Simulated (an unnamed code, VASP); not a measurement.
## B96H (start site: H_i hop between voids (1.4 A)): VASP beside the unnamed code

Wanted: the spread between two codes on one cell, functional and k mesh. The cell is taken from a series of runs on this material, whose earlier steps may have relaxed, scaled, displaced or heated it; both programs get it as it stands.

Method: plane waves, with VASP 6.6.1 beside it; HSE06, in the unnamed code.

## Step 1: The structure

The cell holds 97 atoms: 96 B and 1 H. Its edges and angles: a = 10.057 Å, b = 10.057 Å, c = 10.057 Å, α = 58.0°, β = 58.0°, γ = 58.0°. It derives from B (B (R-3m)). Nearest the centre at fractional (0.208, 0.279, 0.279): H97 at 1.23 Å, B10 at 1.85 Å, B8 at 2.17 Å, B12 at 2.17 Å, B11 at 2.18 Å, B26 at 2.19 Å, B7 at 2.21 Å, B13 at 2.21 Å. The cell carries charge +1.

## Step 2: VASP: single point, HSE06

With cell and atoms fixed, the geometry can't cause a difference; cores, projectors, grids and the points listed under the comparison can.

Lines of VASP's logs that name or quote its potential files are left out.

The run reads the wave functions of an earlier VASP run, which isn't shown here.

File INCAR:

```
SYSTEM = B96H
PREC = Accurate
ENCUT = 420
EDIFF = 1E-06
NELM = 100
ISMEAR = 0
SIGMA = 0.01
LREAL = Auto
ALGO = Normal
LHFCALC = .TRUE.
AEXX = 0.25
GGA = PE
HFSCREEN = 0.208
LASPH = .TRUE.
NELECT = 288
NBANDS = 211
PRECFOCK = Fast
LORBIT = 11
LWAVE = .FALSE.
LCHARG = .FALSE.
ISIF = 2
ISYM = 0
```

File POSCAR:

```
B96H
1.0
    4.8765016504      2.8154495406      8.3331166670
   -4.8765016504      2.8154495406      8.3331166670
    0.0000000000     -5.6308990811      8.3331166670
B H
96 1
Direct
    0.0067585728      0.3258409295      0.0025227205
    0.0073387378      0.0049782281      0.3258607574
[... 1 atom line left out ...]
    0.1745065032      0.4936081857      0.4967204025
    0.4952477783      0.1725291650      0.4946449951
    0.4953732399      0.4930196815      0.1733833206
    0.1144429539      0.3112604036      0.1045329878
    0.1121502141      0.1088787984      0.3153327465
    0.3173690758      0.1097306508      0.1087975879
    0.1890917400      0.3859224663      0.3947103580
    0.3906326086      0.1829742798      0.3904469555
    0.3914666910      0.3882104736      0.1839166059
    0.0059284419      0.3236012825      0.5117055761
[... 1 atom line left out ...]
    0.3276552854      0.0043817189      0.5060426851
    0.1767477596      0.4944408904      0.9875328818
    0.4959605080      0.1727007919      0.9932107804
[... 1 atom line left out ...]
    0.1104680010      0.3138452890      0.6148322375
[... 1 atom line left out ...]
    0.3175252733      0.1082273046      0.6112304791
    0.1865077640      0.3898926500      0.8844142839
    0.3921212469      0.1828326222      0.8880110044
[... 2 atom lines left out ...]
    0.0089298050      0.5044962438      0.3345739757
    0.3272850851      0.5043135120      0.0055840587
    0.1752499980      0.9929788044      0.4939983556
[... 1 atom line left out ...]
    0.4950278078      0.9938884692      0.1731743326
[... 1 atom line left out ...]
    0.1154728041      0.6099939139      0.3154851994
    0.3163486379      0.6092492256      0.1107578627
    0.1861602802      0.8881297770      0.3891818276
[... 1 atom line left out ...]
    0.3898501793      0.8891420675      0.1840819394
[... 12 atom lines left out ...]
    0.5073626743      0.3251108421      0.0052512671
    0.5064642826      0.0053138390      0.3260876533
[... 2 atom lines left out ...]
    0.9960499268      0.1730605199      0.4936588096
    0.9958578655      0.4914292223      0.1646410014
    0.6122143317      0.3141992833      0.1100689536
    0.6112165314      0.1104948553      0.3151686986
[... 2 atom lines left out ...]
    0.8911073769      0.1840077524      0.3884831739
    0.8903732837      0.3848743221      0.1837495520
[... 8 atom lines left out ...]
    0.8163955260      0.1108336597      0.6094547869
[... 2 atom lines left out ...]
    0.8886826283      0.3894316918      0.6867303760
[... 8 atom lines left out ...]
    0.8131334601      0.6092397724      0.1126860106
[... 1 atom line left out ...]
    0.8911034138      0.6872206454      0.3865624175
[... 1 atom line left out ...]
    0.5073915130      0.8253216381      0.5051565365
    0.5067546104      0.5048708139      0.8261246795
    0.8273835412      0.5042029790      0.5054516683
[... 1 atom line left out ...]
    0.9961336778      0.6729837925      0.9937966246
    0.9954836090      0.9936035541      0.6731206873
[... 6 atom lines left out ...]
    0.0905967452      0.4097667945      0.2496197337
```

File KPOINTS:

```
Automatic mesh
0
Gamma
1 1 1
0.25 0.25 0.25
```

The projector-augmented-wave data sets are B and H (PBE family, release 64).

Command:

```console
export OMP_NUM_THREADS=4
mpirun -np 1 vasp_std
```

Numbers of over 12 decimals in the logs are rounded to 6 here.

The program printed:

```text
[banner, memory and clock lines left out]
running    1 mpi-ranks, on    1 nodes
[...]
Offloading initialized ...    1 GPUs detected
[...]
LDA part: xc-table for (Slater+PW92), standard interpolation
|                                                                             |
|           W    W    AA    RRRRR   N    N  II  N    N   GGGG   !!!           |
|           W    W   A  A   R    R  NN   N  II  NN   N  G    G  !!!           |
|           W    W  A    A  R    R  N N  N  II  N N  N  G       !!!           |
|           W WW W  AAAAAA  RRRRR   N  N N  II  N  N N  G  GGG   !            |
|           WW  WW  A    A  R   R   N   NN  II  N   NN  G    G                |
|           W    W  A    A  R    R  N    N  II  N    N   GGGG   !!!           |
|                                                                             |
|     Your generating k-point grid is not commensurate with the symmetry      |
|     of the lattice. This can cause slow convergence with respect to         |
|     k-points for HF-type calculations.                                      |
[...]
|      ) and/or shift your grid to Gamma (G) (e.g. required for               |
|        hexagonal, fcc, and fcc-orthorhombic lattices).                      |
|      ) and/or set KBLOWUP = .FALSE.                                         |
|                                                                             |

 found WAVECAR, reading the header
 POSCAR, INCAR and KPOINTS ok, starting setup
[...]
reading WAVECAR
 the WAVECAR file was read successfully
 initial charge from wavefunction
 entering main loop
       N       E                     dE             d eps       ncg     rms          rms(c)
DAV:   1    -0.720190781454E+03   -0.72019E+03   -0.66753E+00   441   0.701E+00    0.230E+00
DAV:   2    -0.720232296286E+03   -0.41515E-01   -0.24270E-01   500   0.103E+00    0.148E+00
DAV:   3    -0.720219125749E+03    0.13171E-01   -0.17672E-02   484   0.285E-01    0.853E-01
DAV:   4    -0.720215115928E+03    0.40098E-02   -0.40590E-03   473   0.142E-01    0.485E-01
[...]
DAV:  10    -0.720212947133E+03    0.44350E-05   -0.18073E-06   297   0.349E-03    0.170E-02
DAV:  11    -0.720212946056E+03    0.10769E-05   -0.70420E-07   257   0.200E-03    0.969E-03
DAV:  12    -0.720212945944E+03    0.11175E-06   -0.21399E-07   260   0.108E-03
   1 F= -.72021295E+03 E0= -.72021295E+03  d E =-.104940E-21
```

Parts of OUTCAR (step 2):

```text
  FREE ENERGIE OF THE ION-ELECTRON SYSTEM (eV)
  ---------------------------------------------------
  free  energy   TOTEN  =      -720.2129459440 eV

  energy  without entropy=     -720.2129459440  energy(sigma->0) =     -720.21294594
```

The run ends at a pressure of -1.49 GPa, with forces up to 0.39 eV/Å.

## Step 3: unnamed code: single point, HSE06

The unnamed code runs on its default PAW (the set named soft_2) files.

The same cell, functional and mesh now go to the unnamed code.

File input.yaml:

```yaml
crystal:
  lattice:
    - [4.87650165, 2.81544954, 8.33311667]
    - [-4.87650165, 2.81544954, 8.33311667]
    - [0.0, -5.63089908, 8.33311667]
  atoms:
    - { symbol: B, position: [0.00675857, 0.32584093, 0.00252272] }
    - { symbol: B, position: [0.00733874, 0.00497823, 0.32586076] }
[... 1 atom line left out ...]
    - { symbol: B, position: [0.1745065, 0.49360819, 0.4967204] }
    - { symbol: B, position: [0.49524778, 0.17252917, 0.494645] }
    - { symbol: B, position: [0.49537324, 0.49301968, 0.17338332] }
    - { symbol: B, position: [0.11444295, 0.3112604, 0.10453299] }
    - { symbol: B, position: [0.11215021, 0.1088788, 0.31533275] }
    - { symbol: B, position: [0.31736908, 0.10973065, 0.10879759] }
    - { symbol: B, position: [0.18909174, 0.38592247, 0.39471036] }
    - { symbol: B, position: [0.39063261, 0.18297428, 0.39044696] }
    - { symbol: B, position: [0.39146669, 0.38821047, 0.18391661] }
    - { symbol: B, position: [0.00592844, 0.32360128, 0.51170558] }
[... 1 atom line left out ...]
    - { symbol: B, position: [0.32765529, 0.00438172, 0.50604269] }
    - { symbol: B, position: [0.17674776, 0.49444089, 0.98753288] }
    - { symbol: B, position: [0.49596051, 0.17270079, 0.99321078] }
[... 1 atom line left out ...]
    - { symbol: B, position: [0.110468, 0.31384529, 0.61483224] }
[... 1 atom line left out ...]
    - { symbol: B, position: [0.31752527, 0.1082273, 0.61123048] }
    - { symbol: B, position: [0.18650776, 0.38989265, 0.88441428] }
    - { symbol: B, position: [0.39212125, 0.18283262, 0.888011] }
[... 2 atom lines left out ...]
    - { symbol: B, position: [0.00892981, 0.50449624, 0.33457398] }
    - { symbol: B, position: [0.32728509, 0.50431351, 0.00558406] }
    - { symbol: B, position: [0.17525, 0.9929788, 0.49399836] }
[... 1 atom line left out ...]
    - { symbol: B, position: [0.49502781, 0.99388847, 0.17317433] }
[... 1 atom line left out ...]
    - { symbol: B, position: [0.1154728, 0.60999391, 0.3154852] }
    - { symbol: B, position: [0.31634864, 0.60924923, 0.11075786] }
    - { symbol: B, position: [0.18616028, 0.88812978, 0.38918183] }
[... 1 atom line left out ...]
    - { symbol: B, position: [0.38985018, 0.88914207, 0.18408194] }
[... 12 atom lines left out ...]
    - { symbol: B, position: [0.50736267, 0.32511084, 0.00525127] }
    - { symbol: B, position: [0.50646428, 0.00531384, 0.32608765] }
[... 2 atom lines left out ...]
    - { symbol: B, position: [0.99604993, 0.17306052, 0.49365881] }
    - { symbol: B, position: [0.99585787, 0.49142922, 0.164641] }
    - { symbol: B, position: [0.61221433, 0.31419928, 0.11006895] }
    - { symbol: B, position: [0.61121653, 0.11049486, 0.3151687] }
[... 2 atom lines left out ...]
    - { symbol: B, position: [0.89110738, 0.18400775, 0.38848317] }
    - { symbol: B, position: [0.89037328, 0.38487432, 0.18374955] }
[... 8 atom lines left out ...]
    - { symbol: B, position: [0.81639553, 0.11083366, 0.60945479] }
[... 2 atom lines left out ...]
    - { symbol: B, position: [0.88868263, 0.38943169, 0.68673038] }
[... 8 atom lines left out ...]
    - { symbol: B, position: [0.81313346, 0.60923977, 0.11268601] }
[... 1 atom line left out ...]
    - { symbol: B, position: [0.89110341, 0.68722065, 0.38656242] }
[... 1 atom line left out ...]
    - { symbol: B, position: [0.50739151, 0.82532164, 0.50515654] }
    - { symbol: B, position: [0.50675461, 0.50487081, 0.82612468] }
    - { symbol: B, position: [0.82738354, 0.50420298, 0.50545167] }
[... 1 atom line left out ...]
    - { symbol: B, position: [0.99613368, 0.67298379, 0.99379662] }
    - { symbol: B, position: [0.99548361, 0.99360355, 0.67312069] }
[... 6 atom lines left out ...]
    - { symbol: H, position: [0.09059675, 0.40976679, 0.24961973] }
total_charge: 1
basis:
  ecutwfc: 420
  xc_grid: 2
hamiltonian:
  xc: hse06
kpoints:
  mp_grid: { grid: [1, 1, 1], shift: [0.25, 0.25, 0.25] }
scf:
  occupations: { method: fixed }
  max_iter: 150
output:
  forces: true
  eigenvalues: true
checkpoint:
  write: "../qp1.end.hse06.run"
  compress: false
  write_wavefunctions: false
  write_every: 100000
```

Command:

```console
dft run input.yaml --threads 4 --pin off --max-ram 14131MiB --backend cpu --events-out ev --progress --plain --runs-dir out
```

The program printed:

```text
Warning: kpoints.mp_grid.shift: disabling space-group detection — at a shift other than 0 and half a step a hybrid functional's run that is held to the crystal's symmetry can end above its lowest state, and by default nothing tells of it, so the full k-mesh is solved, and no spatial operation symmetrises the density, except that the density of a phonon batch's undisplaced supercell is averaged over the supercell's ow [...]
exact exchange: scf.exx.singularity resolves to wigner_seitz, which cuts the screened interaction at the faces of the exchange supercell's Wigner-Seitz cell, so that each pair interacts once, at the shortest of its separations (the periodic images that this leaves out come, for a point-like exchange hole, to about 0.016 eV on a filled level). The cut falls within the interaction's reach, and what an exchange supercel [...]
Engine: dft, aarch64-unknown-linux-gnu
Pseudopotentials: kind: paw
Pseudopotential: B, paw, valence charge 3, recommended cutoff 420 eV (normal), B.paw
Pseudopotential: H, paw, valence charge 1, recommended cutoff 420 eV (normal), H.paw
Functional definition: HSE06
  parameter a = 0.25
  parameter omega = 0.11/bohr
  exchange = pbe_x - a*pbe_x_sr(omega) + a*exact_x_sr(omega)
  correlation = pbe_c
davidson cushion auto → on  (no smearing: the cushion is to keep the highest requested band from converging to the state above it; pin scf.eigensolver.cushion to override)
Crystal: 97 atoms, lattice volume = 686.459 Å³
Basis set: ecut = 420 eV, 13449 PW (Γ), exchange–correlation on 144×144×144 points (8 copies of the dense FFT grid, shifted against one another)
Bands: 241, of which v1, the nominal top of the filled ones, is band 144 counted from 1 (143 counted from 0)
Symmetry: 1 space group operations
k-points: 1
Non-local potential: B, projectors of the file, l = 0: 2, l = 1: 2, l = 2: 1
Non-local potential: H, projectors of the file, l = 0: 2, l = 1: 1
PAW form: soft (Blöchl's): semilocal exchange-correlation on the pseudo side does not see the compensation charge
PAW frozen core: B, regenerated for the run's functional, and the local potential with it (the file was generated under x = pbe(κ = 0.804, μ = 0.219515), c = pbe(β = 0.066725))
PAW one-centre angular grid: B, 110 points (default); XC on 64 Gauss nodes
PAW one-centre angular grid: H, 110 points (default); XC on 64 Gauss nodes
Initial density: superposition of atomic densities (neutral atoms scaled as one to the charged cell's electrons: chi_scale 0, normalization atom), corrected by the library's trained network
Initial wavefunctions: pseudopotential atomic-orbital guess
Functional: x = pbe(κ = 0.804, μ = 0.219515), c = pbe(β = 0.066725), warm-up for x = pbe(κ = 0.804, μ = 0.219515) + 0.25 (exact − pbe) at short range (hse, ω = 0.207870 Å⁻¹), c = pbe(β = 0.066725); HSE06 as pw.x's `hse` composes it (authors' and Libxc's form: `xc: wpbeh`)
SCF iter   1: F=—  HF=-14991.090793 eV  |F-HF|=—  |Δ(HF+E_count)|=         —  Δρ=8.74e-3  dr2=9.21e-1  ethr=1.77e-3  ⟨swp⟩=9.0  Hψ=1261  notcnv=0
preconditioner: auto → none  [insulator: Δε(μ)=1.586 eV  Ē_g=12.540 eV  n_scr=168 (ndim 8)  ℏωp=24.1 eV  f_vac=0.000]
SCF iter   2: F=—  HF=-14990.996939 eV  |F-HF|=—  |Δ(HF+E_count)|=   9.39e-2  Δρ=5.18e-3  dr2=8.32e-1  ethr=3.20e-4  ⟨swp⟩=4.0  Hψ=715  notcnv=0
SCF iter   3: F=—  HF=-14990.871577 eV  |F-HF|=—  |Δ(HF+E_count)|=   1.25e-1  Δρ=2.95e-3  dr2=1.71e-1  ethr=2.89e-4  ⟨swp⟩=4.0  Hψ=642  notcnv=0
SCF iter   4: F=—  HF=-14990.849783 eV  |F-HF|=—  |Δ(HF+E_count)|=   2.18e-2  Δρ=1.49e-3  dr2=3.02e-2  ethr=5.95e-5  ⟨swp⟩=3.0  Hψ=601  notcnv=0
[...]
hybrid SCF converged: 2 outer / 13 inner (+8 warm-up), last move |dexx| = 5.35e-7 eV, tail = 1.30e-8 eV
Stability not checked: this state was not tested for a lower state beside it, because the functional holds exact exchange (a hybrid, or Hartree-Fock), whose exchange loop this test does not read (fock_operator; see scf.lower_state_search)
Free energy (F): -15001.580772 eV
Frozen-core exchange: fock
Harris-Foulkes:  -15001.580772 eV  (|F-HF|=2.12e-9)
Internal energy: -15001.580772 eV  (E = F + TS)
E sigma→0 (E₀):  -15001.580772 eV
Fermi energy:    8.841206 eV
--- Per-component energies (eV) ---
  E_band       = 452.466576
  E_kinetic    = 4803.138617
  E_local      = -2897.212881  (includes V_loc(G=0)·N_el)
  E_nonlocal   = 1064.445640
  E_hartree    = 883.534597
  E_xc         = -2557.538309
  E_vxc        = -3006.675360  (∫ρ·V_xc dr)
  E_exx        = -516.469639  (= α·E_x^exact, valence–valence)
  E_paw        = -7602.150855  (= ΣΔE_a)
  E_vpaw       = -245.358762  (= ΣTr[D̂ρ^β])
  E_aug_tail   = -0.001481  (compensation charges beyond the density's cutoff)
  E_ewald      = -8178.121035
  E_core_change = -1.205425  (= ΣΔE_core)
  E_smearing   = -0.000000  (= −TS)
  E_closure    = -0.000000  (closes the sum)
  E_deformation_potential = 19.043543  (in the stress; not in F)
  Σ components = -15001.580772   (vs F -15001.580772, Δ=0.00e0)
--- Forces (eV/Å), atoms counted from 1 ---
  atom   1  B     -0.03382495     0.01327605    -0.02725582
  atom   2  B     -0.00133136    -0.04744567    -0.03001285
  atom   3  B      0.04278741     0.02049725    -0.02416444
  atom   4  B     -0.03315870    -0.01322752     0.02719528
  atom   5  B      0.04252883    -0.02028302     0.02455985
  atom   6  B     -0.00094671     0.04756076     0.03015231
  atom   7  B     -0.14244983     0.07010319    -0.04622520
  atom   8  B     -0.00797154    -0.15098412    -0.03979647
  atom   9  B      0.14080534     0.07986598    -0.03676678
  atom  10  B     -0.14175259    -0.06933942     0.04504007
  atom  11  B      0.13971704    -0.08013370     0.03707787
  atom  12  B     -0.00754709     0.15081200     0.03954591
  atom  13  B     -0.04620918     0.03203185    -0.02671918
  atom  14  B     -0.00354620    -0.04360437    -0.02730654
  atom  15  B      0.04392324     0.02585989    -0.02693158
  atom  16  B     -0.04593925    -0.03174652     0.02597931
  atom  17  B      0.04412033    -0.02553195     0.02716713
  atom  18  B     -0.00339327     0.04243082     0.02835240
  atom  19  B     -0.11880629     0.08887549    -0.03692790
  atom  20  B     -0.00250417    -0.15939125    -0.03718692
  atom  21  B      0.12871267     0.08053688    -0.03807358
  atom  22  B     -0.11869615    -0.08824280     0.03639582
  atom  23  B      0.12959536    -0.08089436     0.03873826
  atom  24  B     -0.00248320     0.16074432     0.03747894
[...]
atom  90  B      0.00201066     0.04315002     0.02502774
  atom  91  B     -0.13714224     0.07978747    -0.03915389
  atom  92  B      0.00684349    -0.15633103    -0.03984485
  atom  93  B      0.12975064     0.07399976    -0.04003901
  atom  94  B     -0.13745092    -0.07975908     0.03928956
  atom  95  B      0.13018799    -0.07225502     0.03950801
  atom  96  B      0.00779258     0.15478397     0.03942287
  atom  97  H     -0.40322215     0.00093411    -0.00202381
  max |Σ_I F_I| component: 2.07e-5 eV/Å
--- Band table (eV) ---
  k-point 0: bands = [... 140 lower, 7.6725, 7.7051, 8.5569, 8.8412, 10.9712, 11.0857, 11.1388, 11.1499, ... 93 higher]
```

Run time: 3.2 min. Hardware: 4 threads of Arm Neoverse V1, shared host; peak memory 2.1 GiB.

Reading the cycles: dr2 is the Hartree energy of the density residual (eV), the measure of convergence; HF is the Harris–Foulkes estimate of the energy, which meets the free energy F at convergence.

## Step 4: Side by side

Known differences besides the potentials themselves: exact exchange at q = 0 is treated differently, which shows on coarse meshes; VASP keeps PBE cores, the unnamed code makes them for the functional; fixed occupations in the unnamed code, narrow Gaussian smearing in VASP; VASP takes a coarser grid for exact exchange (PRECFOCK = Fast); VASP's log warns that its k mesh lacks the lattice's symmetry, so the two programs may sample other points. Total energies have different zeros and are not compared.

Compared:

```
              quantity  unnamed  VASP  difference
gap on the k mesh (eV)   2.130  2.140      -0.010
```

Forces on 10 of the 97 atoms, those with the largest forces and the largest differences (eV/Å; atoms numbered as in POSCAR):

```csv
atom,"unnamed code x, y, z","VASP x, y, z"
B7,"-0.142, 0.070, -0.046","-0.122, 0.059, -0.041"
B9,"0.141, 0.080, -0.037","0.121, 0.068, -0.031"
B10,"-0.142, -0.069, 0.045","-0.121, -0.059, 0.040"
B11,"0.140, -0.080, 0.037","0.120, -0.069, 0.031"
B26,"0.184, -0.089, 0.072","0.172, -0.081, 0.070"
B54,"0.188, 0.084, -0.066","0.175, 0.076, -0.064"
B80,"0.002, -0.163, -0.036","0.001, -0.141, -0.031"
B82,"-0.136, -0.087, 0.037","-0.116, -0.075, 0.032"
B84,"0.002, 0.163, 0.036","0.002, 0.140, 0.031"
H97,"-0.403, 0.001, -0.002","-0.385, 0.001, -0.002"
```

The forces differ by 11 meV/Å r.m.s., which is 16.9 % of the r.m.s. force of 0.065 eV/Å (both taken over all components). A gap on the mesh is an upper bound, since the band edges may lie between its points. The cell carries a charge of +1 e against a uniform background, so its pressure also hangs on how the neutralising background is counted, and in a defect's cell a gap may be the spacing between its levels.

## Step 5: Summary of results

```json
{
  "r.m.s. force difference (single point, HSE06)": "11 meV/Å"
}
```

The r.m.s. force difference is 11 meV/Å (single point, HSE06), within the 12 meV/Å picked in this series as the mark of a large difference. How closely two codes agree says nothing of how well the functional describes the real material.

[Lines on the potential files, build, host, timing and source positions are cut from VASP's logs without a mark.]

[Logs are printed without paths, hosts, clocks, repeated set-up lines and the standing remarks that a program may print on its own settings, such as how far it seeks lower states.]

[Hosts, paths, dates, database ids (printed as entryN), source tags and the programs' standing remarks are cut or masked in the printed files.]

[VASP runs that did not converge can be left out without a line of their own.]
